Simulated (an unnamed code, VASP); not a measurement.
**Ti9Al44O84 (glassy 29TiO2-71Al2O3 (mol %)): VASP beside the unnamed code**

One calculation is typed for both programs; each brings its own data sets. How far apart do they land? Of the first pair: The structure shown is the start of the unnamed-code relaxation below; VASP solves that cell, so the two are compared at the walk's first step.

Method: plane waves, with VASP 6.6.1 beside it; LDA, in the unnamed code.

## (1) Starting point

The cell holds 137 atoms: 9 Ti, 44 Al and 84 O. Its edges and angles: a = 11.127 Å, b = 10.985 Å, c = 11.444 Å, α = 90.1°, β = 89.2°, γ = 88.9°. As first built, before any earlier steps moved the atoms or strained the cell (in the runner's words): 137 atoms (9 Ti, 44 Al, 84 O) placed at random at 3.12 g/cm^3, melted at 4000 K for 10 ps at fixed volume with the Morse and Coulomb pair potential with partial charges (Pedone, Malavasi, Menziani, Cormack and Segre, J. Phys. Chem. B 110, 11780 (2006)). Quenched from 4000 K to 300 K at 300 K/ps and fixed volume, held 10 ps at zero pressure.

## (2) the unnamed code: relaxation, LDA

The unnamed code runs on its default PAW (the set named soft_2) files.

The two programs are compared at the cell with which this relaxation starts, whose forces are those of its first step.

input.yaml reads:

```yaml
crystal:
  lattice:
    - [11.12606, 0.10665, 0.082]
    - [0.10665, 10.98399, -0.006]
    - [0.082, -0.006, 11.4441]
  atoms:
    - { symbol: Ti, position: [0.4492, 0.79047, 0.40679] }
    - { symbol: Ti, position: [0.33634, 0.5177, 0.8287] }
    - { symbol: Ti, position: [0.14561, 0.75921, 0.4398] }
    - { symbol: Ti, position: [0.79391, 0.42122, 0.55789] }
    - { symbol: Ti, position: [0.26045, 0.35124, 0.06346] }
    - { symbol: Ti, position: [0.82403, 0.72254, 0.51913] }
    - { symbol: Ti, position: [0.34419, 0.11076, 0.17314] }
    - { symbol: Ti, position: [0.45779, 0.50621, 0.33753] }
    - { symbol: Ti, position: [0.00797, 0.94897, 0.21361] }
    - { symbol: Al, position: [0.42059, 0.61295, 0.05536] }
    - { symbol: Al, position: [0.986, 0.17401, 0.61983] }
    - { symbol: Al, position: [0.81197, 0.58154, 0.19956] }
    - { symbol: Al, position: [0.92585, 0.52598, 0.78143] }
    - { symbol: Al, position: [0.73662, 0.05888, 0.16295] }
    - { symbol: Al, position: [0.729, 0.73937, 0.78957] }
    - { symbol: Al, position: [0.14524, 0.73644, 0.92699] }
    - { symbol: Al, position: [0.60702, 0.46984, 0.12981] }
    - { symbol: Al, position: [0.73893, 0.50886, 0.93665] }
    - { symbol: Al, position: [0.20632, 0.572, 0.22127] }
    - { symbol: Al, position: [0.74917, 0.96113, 0.93712] }
    - { symbol: Al, position: [0.65734, 0.75018, 0.0492] }
    - { symbol: Al, position: [0.61193, 0.13526, 0.60842] }
    - { symbol: Al, position: [0.50905, 0.96061, 0.0528] }
    - { symbol: Al, position: [0.65013, 0.98164, 0.42273] }
    - { symbol: Al, position: [0.44262, 0.78623, 0.89001] }
    - { symbol: Al, position: [0.35336, 0.74661, 0.64494] }
    - { symbol: Al, position: [0.24613, 0.92737, 0.82494] }
    - { symbol: Al, position: [0.51658, 0.29966, 0.46691] }
    - { symbol: Al, position: [0.00155, 0.52566, 0.05609] }
    - { symbol: Al, position: [0.1513, 0.04839, 0.39733] }
[... 101 atom lines left out ...]
    - { symbol: O, position: [0.42052, 0.63436, 0.90382] }
    - { symbol: O, position: [0.00343, 0.6151, 0.69561] }
    - { symbol: O, position: [0.14758, 0.36318, 0.50784] }
    - { symbol: O, position: [0.57644, 0.77133, 0.77653] }
    - { symbol: O, position: [0.31755, 0.07181, 0.85206] }
    - { symbol: O, position: [0.36947, 0.29355, 0.16341] }
kpoints:
  mp_grid: { grid: [1, 1, 1] }
hamiltonian:
  xc: lda
scf:
  occupations: { method: fixed }
output:
  forces: true
  eigenvalues: true
  stress: true
relax:
  f_tol: 0.05
  max_steps: 70
```

Command:

```bash
dft run input.yaml --threads 4 --pin off --max-ram 8192MiB --backend cpu --events-out ev --progress --plain --runs-dir out
```

Numbers of over 12 decimals in the logs are rounded to 6 here.

Output:

```text
Warning: output.stress: scf.convergence.dr2_threshold = 1e-7 eV (the SCF's general default) is looser than the 1.08e-8 eV advised for a printed stress (1e-10 eV for each atom of the cell: 137, of which 108 are counted). What an SCF threshold leaves in a stress goes as its square root, and in the free energy as the threshold itself, and one threshold admits the most on a small cell: [figures from the program's tests c [...]
Engine: dft, aarch64-unknown-linux-gnu
Pseudopotentials: kind: paw
Pseudopotential: Ti, paw, valence charge 12, recommended cutoff 420 eV (normal), Ti.paw
Pseudopotential: Al, paw, valence charge 3, recommended cutoff 420 eV (normal), Al.paw
Pseudopotential: O, paw, valence charge 6, recommended cutoff 420 eV (normal), O.paw
Functional definition: SPW92
  exchange = slater_x
  correlation = pw_c
Crystal: 137 atoms, lattice volume = 1398.362 Å³
Basis set: ecut = 420 eV, 27347 PW (Γ)
Bands: 509, of which v1, the nominal top of the filled ones, is band 372 counted from 1 (371 counted from 0)
Symmetry: 1 space group operations
Space group: P1 (ITA 1), of the structure as read, at distance tolerance 1.1e-4 Å
k-points: 1
Non-local potential: Ti, projectors of the file, l = 0: 3, l = 1: 2, l = 2: 3, l = 3: 1
Non-local potential: Al, projectors of the file, l = 0: 2, l = 1: 2, l = 2: 1
Non-local potential: O, projectors of the file, l = 0: 2, l = 1: 2, l = 2: 1
PAW form: soft (Blöchl's): semilocal exchange-correlation on the pseudo side does not see the compensation charge
PAW frozen core: Ti, regenerated for the run's functional, and the local potential with it (the file was generated under x = pbe(κ = 0.804, μ = 0.219515), c = pbe(β = 0.066725))
PAW frozen core: Al, regenerated for the run's functional, and the local potential with it (the file was generated under x = pbe(κ = 0.804, μ = 0.219515), c = pbe(β = 0.066725))
PAW frozen core: O, regenerated for the run's functional, and the local potential with it (the file was generated under x = pbe(κ = 0.804, μ = 0.219515), c = pbe(β = 0.066725))
PAW one-centre angular grid: Ti, 590 points (default); XC on 64 Gauss nodes
PAW one-centre angular grid: Al, 110 points (default); XC on 64 Gauss nodes
PAW one-centre angular grid: O, 110 points (default); XC on 64 Gauss nodes
Initial density: superposition of atomic densities (neutral atoms: chi_scale 0, normalization atom), corrected by the library's trained network
Initial wavefunctions: pseudopotential atomic-orbital guess
Functional: x = slater, c = lda
SCF iter   1: F=—  HF=-91450.251286 eV  |F-HF|=—  |Δ(HF+E_count)|=         —  Δρ=1.63e-2  dr2=3.51e0  ethr=1.77e-3  ⟨swp⟩=5.0  Hψ=1810  notcnv=0  defer=135
preconditioner: auto → Resta (q_TF=auto, 2.456 Å⁻¹)  ε∞=4.3  [insulator: Δε(μ)=3.002 eV  Ē_g=14.217 eV  n_scr=358 (ndim 8)  ℏωp=25.7 eV  f_vac=0.052  ε∞_Penn≈4.3]
SCF iter   2: F=—  HF=-91449.376758 eV  |F-HF|=—  |Δ(HF+E_count)|=   8.75e-1  Δρ=6.38e-3  dr2=4.55e-1  ethr=4.71e-4  ⟨swp⟩=2.0  Hψ=785  notcnv=0  defer=129
SCF iter   3: F=—  HF=-91449.294697 eV  |F-HF|=—  |Δ(HF+E_count)|=   8.21e-2  Δρ=2.82e-3  dr2=1.00e-1  ethr=6.12e-5  ⟨swp⟩=3.0  Hψ=761  notcnv=0  defer=135
SCF iter   4: F=—  HF=-91449.275302 eV  |F-HF|=—  |Δ(HF+E_count)|=   1.94e-2  Δρ=1.33e-3  dr2=2.68e-2  ethr=1.34e-5  ⟨swp⟩=2.0  Hψ=640  notcnv=0  defer=135
SCF iter   5: F=—  HF=-91449.266384 eV  |F-HF|=—  |Δ(HF+E_count)|=   8.92e-3  Δρ=4.69e-4  dr2=3.94e-3  ethr=3.60e-6  ⟨swp⟩=3.0  Hψ=880  notcnv=0  defer=135
SCF iter   6: F=—  HF=-91449.265504 eV  |F-HF|=—  |Δ(HF+E_count)|=   8.80e-4  Δρ=1.64e-4  dr2=5.38e-4  ethr=5.30e-7  ⟨swp⟩=2.0  Hψ=745  notcnv=0  defer=135
SCF iter   7: F=—  HF=-91449.265415 eV  |F-HF|=—  |Δ(HF+E_count)|=   8.88e-5  Δρ=8.17e-5  dr2=1.23e-4  ethr=7.23e-8  ⟨swp⟩=2.0  Hψ=727  notcnv=0  defer=135
SCF iter   8: F=-91449.265381 eV  HF=-91449.265397 eV  |F-HF|=1.64e-5  |Δ(HF+E_count)|=   1.84e-5  Δρ=3.87e-5  dr2=2.38e-5  ethr=8.40e-9  ⟨swp⟩=16.0  Hψ=3111  notcnv=0
[...]
- { symbol: Al, position: [0.414350, 0.155750, 0.749137] }
    - { symbol: Al, position: [0.246412, 0.341057, 0.382534] }
    - { symbol: Al, position: [0.537532, 0.904240, 0.735092] }
    - { symbol: Al, position: [0.216261, 0.150660, 0.925849] }
    - { symbol: Al, position: [0.150471, 0.619440, 0.699026] }
    - { symbol: Al, position: [0.743100, 0.319391, 0.311298] }
    - { symbol: Al, position: [0.531497, 0.247364, 0.195588] }
    - { symbol: Al, position: [0.010805, 0.228400, 0.215031] }
    - { symbol: Al, position: [0.041301, 0.299174, 0.881538] }
    - { symbol: Al, position: [0.185479, 0.333928, 0.647131] }
    - { symbol: Al, position: [0.579333, 0.331736, 0.747774] }
    - { symbol: Al, position: [0.772965, 0.809930, 0.293408] }
    - { symbol: Al, position: [0.600578, 0.223786, 0.971195] }
    - { symbol: Al, position: [0.797660, 0.965917, 0.668840] }
    - { symbol: Al, position: [0.974363, 0.605786, 0.367169] }
    - { symbol: Al, position: [0.407386, 0.082910, 0.402965] }
    - { symbol: Al, position: [0.018373, 0.990576, 0.806729] }
    - { symbol: Al, position: [0.278814, 0.833285, 0.106350] }
    - { symbol: Al, position: [0.491035, 0.510437, 0.637777] }
    - { symbol: Al, position: [0.0012245, 0.337849, 0.421829] }
    - { symbol: Al, position: [0.917464, 0.125800, 0.988818] }
    - { symbol: Al, position: [0.224564, 0.081059, 0.608526] }
    - { symbol: Al, position: [0.798117, 0.292950, 0.788206] }
    - { symbol: O, position: [0.507352, 0.259441, 0.625562] }
    - { symbol: O, position: [0.731997, 0.971434, 0.284786] }
    - { symbol: O, position: [0.099704, 0.124347, 0.521173] }
    - { symbol: O, position: [0.790363, 0.591286, 0.825083] }
    - { symbol: O, position: [0.286433, 0.210507, 0.671558] }
    - { symbol: O, position: [0.156626, 0.995210, 0.711770] }
    - { symbol: O, position: [0.724366, 0.716472, 0.176883] }
    - { symbol: O, position: [0.897301, 0.291680, 0.304710] }
    - { symbol: O, position: [0.533382, 0.358272, 0.313884] }
    - { symbol: O, position: [0.336414, 0.751626, 0.451701] }
    - { symbol: O, position: [0.191197, 0.745435, 0.612808] }
    - { symbol: O, position: [0.379494, 0.946745, 0.132629] }
    - { symbol: O, position: [0.508960, 0.817815, 0.588222] }
    - { symbol: O, position: [0.495049, 0.042707, 0.671701] }
    - { symbol: O, position: [0.294435, 0.480979, 0.316627] }
    - { symbol: O, position: [0.690232, 0.338083, 0.460019] }
    - { symbol: O, position: [0.748593, 0.795910, 0.930603] }
    - { symbol: O, position: [0.093866, 0.858853, 0.853387] }
    - { symbol: O, position: [0.822418, 0.658927, 0.353614] }
    - { symbol: O, position: [0.928455, 0.478493, 0.453910] }
    - { symbol: O, position: [0.455112, 0.454129, 0.499685] }
    - { symbol: O, position: [0.968973, 0.545183, 0.221427] }
    - { symbol: O, position: [0.501932, 0.127121, 0.058686] }
    - { symbol: O, position: [0.123261, 0.892238, 0.370640] }
[...]
- { symbol: O, position: [0.267400, 0.082692, 0.300941] }
    - { symbol: O, position: [0.072063, 0.107708, 0.903980] }
    - { symbol: O, position: [0.414107, 0.628865, 0.901291] }
    - { symbol: O, position: [0.000181911, 0.618196, 0.690620] }
    - { symbol: O, position: [0.145707, 0.365728, 0.503555] }
    - { symbol: O, position: [0.576701, 0.749351, 0.783951] }
    - { symbol: O, position: [0.319624, 0.065269, 0.851442] }
    - { symbol: O, position: [0.366485, 0.293504, 0.171065] }
```

Wall time 6.7 min (4 threads of Arm Neoverse V2, shared host); peak memory 2 GiB.

Reading the cycles: dr2 is the Hartree energy of the density residual (eV), the measure of convergence; HF is the Harris–Foulkes estimate of the energy, which meets the free energy F at convergence.

## (3) VASP: single point, LDA, start cell, pair 1

The same cell, functional (in two slightly different forms) and mesh now go to VASP, with its own data sets.

Lines of VASP's logs that name or quote its potential files are left out.

INCAR reads:

```
SYSTEM = Ti9Al44O84
PREC = Accurate
ENCUT = 520
EDIFF = 1E-06
NELM = 120
ISMEAR = 0
SIGMA = 0.01
LREAL = Auto
ALGO = Normal
GGA = PW92
NBANDS = 467
LASPH = .TRUE.
LORBIT = 11
LWAVE = .FALSE.
LCHARG = .FALSE.
ISIF = 2
GGA_COMPAT = .FALSE.
EFERMI = MIDGAP
```

POSCAR reads:

```
Ti9Al44O84
1.0
   11.1260600000      0.1066500000      0.0820000000
    0.1066500000     10.9839900000     -0.0060000000
    0.0820000000     -0.0060000000     11.4441000000
Ti Al O
9 44 84
Direct
    0.4492012157      0.7904717148      0.4067867574
    0.3363395477      0.5176990864      0.8287000596
    0.1456101347      0.7592058513      0.4398000021
    0.7939135747      0.4212200162      0.5578880302
    0.2604458897      0.3512388677      0.0634607239
    0.8240269163      0.7225363737      0.5191290718
    0.3441909777      0.1107640190      0.1731408257
    0.4577932790      0.5062096298      0.3375274778
    0.0079702081      0.9489658694      0.2136070323
    0.4205881201      0.6129536225      0.0553638553
    0.9860018227      0.1740134399      0.6198296005
    0.8119689226      0.5815373909      0.1995620252
    0.9258468210      0.5259789023      0.7814276731
    0.7366182184      0.0588781841      0.1629530129
    0.7290003452      0.7393660732      0.7895735067
    0.1452396418      0.7364420538      0.9269937349
    0.6070205479      0.4698420256      0.1298086671
    0.7389340403      0.5088599505      0.9366538713
    0.2063221306      0.5719982769      0.2212680399
    0.7491737009      0.9611282754      0.9371234545
    0.6573358713      0.7501818880      0.0492043542
    0.6119312716      0.1352594146      0.6084212120
    0.5090500658      0.9606096324      0.0527976470
    0.6501263120      0.9816378581      0.4227313174
    0.4426156351      0.7862293284      0.8900064569
    0.3533585444      0.7466124765      0.6449440563
    0.2461294685      0.9273679168      0.8249387537
    0.5165758929      0.2996642047      0.4669077308
    0.0015493824      0.5256624699      0.0560923904
    0.1512986477      0.0483929773      0.3973299664
[... 101 atom lines left out ...]
    0.4205201509      0.6343573196      0.9038214881
    0.0034297988      0.6150959588      0.6956081590
    0.1475835586      0.3631838026      0.5078404812
    0.5764360767      0.7713301140      0.7765276625
    0.3175492902      0.0718086729      0.8520627931
    0.3694742916      0.2935523447      0.1634086055
```

KPOINTS reads:

```
Automatic mesh
0
Gamma
1 1 1
0 0 0
```

Potentials, in the order of the species: Ti_sv, Al and O (LDA family, release 64).

Command:

```bash
export OMP_NUM_THREADS=3
mpirun -np 1 vasp_gam
```

Output:

```text
[banner, memory and clock lines left out]
running    1 mpi-ranks, on    1 nodes
[...]
Offloading initialized ...    1 GPUs detected
[...]
|                                                                             |
|               ----> ADVICE to this user running VASP <----                  |
|                                                                             |
|     You enforced a specific xc type in the INCAR file but a different       |
|     [... a line on the potential file left out ...]
|     I HOPE YOU KNOW WHAT YOU ARE DOING!                                     |
|                                                                             |

 LDA part: xc-table for (Slater(with rela. corr.)+PW92), standard interpolation
 POSCAR, INCAR and KPOINTS ok, starting setup
[...]
entering main loop
       N       E                     dE             d eps       ncg     rms          rms(c)
DAV:   1     0.928935777183E+04    0.92894E+04   -0.42762E+05   942   0.171E+03
DAV:   2     0.448953011906E+01   -0.92849E+04   -0.87761E+04  1094   0.467E+02
DAV:   3    -0.125948941982E+04   -0.12640E+04   -0.12436E+04  1041   0.188E+02
DAV:   4    -0.133970986920E+04   -0.80220E+02   -0.79925E+02  1332   0.473E+01
[...]
DAV:  17    -0.114216665882E+04    0.73145E-05   -0.28387E-05  1148   0.185E-02    0.151E-02
DAV:  18    -0.114216665558E+04    0.32428E-05   -0.14781E-05  1300   0.136E-02    0.709E-03
DAV:  19    -0.114216665473E+04    0.85120E-06   -0.94611E-06  1220   0.911E-03
   1 F= -.11421667E+04 E0= -.11421667E+04  d E =0.000000E+00
```

Hardware: 1 × NVIDIA H100 80GB HBM3 (shared with other runs) with 1 MPI rank × 3 threads of AMD EPYC 7R13 (Zen 3), shared host.

Parts of OUTCAR (step 3):

```text
  Total      131.8911804    130.0536997    131.2115286     -0.8101932     -2.9820479     -1.1486346
  in kB      151.1146898    149.0093911    150.3359768     -0.9282811     -3.4166897     -1.3160513
  external PRESSURE =     150.1533525 kB  Pullay stress =       0.0000000 kB

  FREE ENERGIE OF THE ION-ELECTRON SYSTEM (eV)
  ---------------------------------------------------
  free  energy   TOTEN  =     -1142.1666547263 eV

  energy  without entropy=    -1142.1666547263  energy(sigma->0) =    -1142.16665473

[... 3 further parts left out ...]
[key lines of the parts left out:]
E-fermi :   5.7074
```

The run ends at a pressure of 15.02 GPa, with forces up to 1.3 eV/Å.

## (4) Side by side

Known differences besides the potentials themselves: the two LDA forms differ slightly; fixed occupations in the unnamed code, narrow Gaussian smearing in VASP; the cutoff is 420 eV in the unnamed code and 520 eV in VASP (PREC = Accurate, projectors in real space); VASP's log shows a relativistic correction to its local exchange, the unnamed code's none. Total energies have different zeros and are not compared.

Forces on 8 of the 137 atoms, those with the largest forces and the largest differences (eV/Å; atoms numbered as in POSCAR):

| atom | unnamed code x, y, z | VASP x, y, z |
| --- | --- | --- |
| Ti1 | 0.300, 0.104, -0.746 | 0.371, 0.126, -0.933 |
| Ti6 | 0.170, 0.613, 0.118 | 0.223, 0.800, 0.113 |
| O66 | 0.805, 0.223, 0.766 | 0.925, 0.260, 0.891 |
| O78 | -0.054, -0.915, 0.218 | -0.119, -1.091, 0.268 |
| O80 | -0.623, -0.310, 0.378 | -0.732, -0.445, 0.453 |
| O105 | 0.936, 0.219, -0.124 | 1.054, 0.293, -0.128 |
| O114 | 0.294, 0.581, -0.508 | 0.313, 0.666, -0.555 |
| O133 | -0.450, 0.635, -0.541 | -0.511, 0.734, -0.630 |

The forces differ by 46 meV/Å r.m.s., which is 15.2 % of the r.m.s. force of 0.304 eV/Å (both taken over all components).

## (5) the unnamed code: relaxation, LDA

This run makes the geometry at which the two programs are then compared.

The structure compared here is the end of the unnamed-code relaxation.

This is the run of step 2 again, met here at its other cell.

(Continued in part 2 of 2.)

[Lines on the potential files, build, host, timing and source positions are cut from VASP's logs without a mark.]

[Logs are printed without paths, hosts, clocks, repeated set-up lines and the standing remarks that a program may print on its own settings, such as how far it seeks lower states.]

[Hosts, paths, dates, database ids (printed as entryN), source tags and the programs' standing remarks are cut or masked in the printed files.]

[VASP runs that did not converge can be left out without a line of their own.]
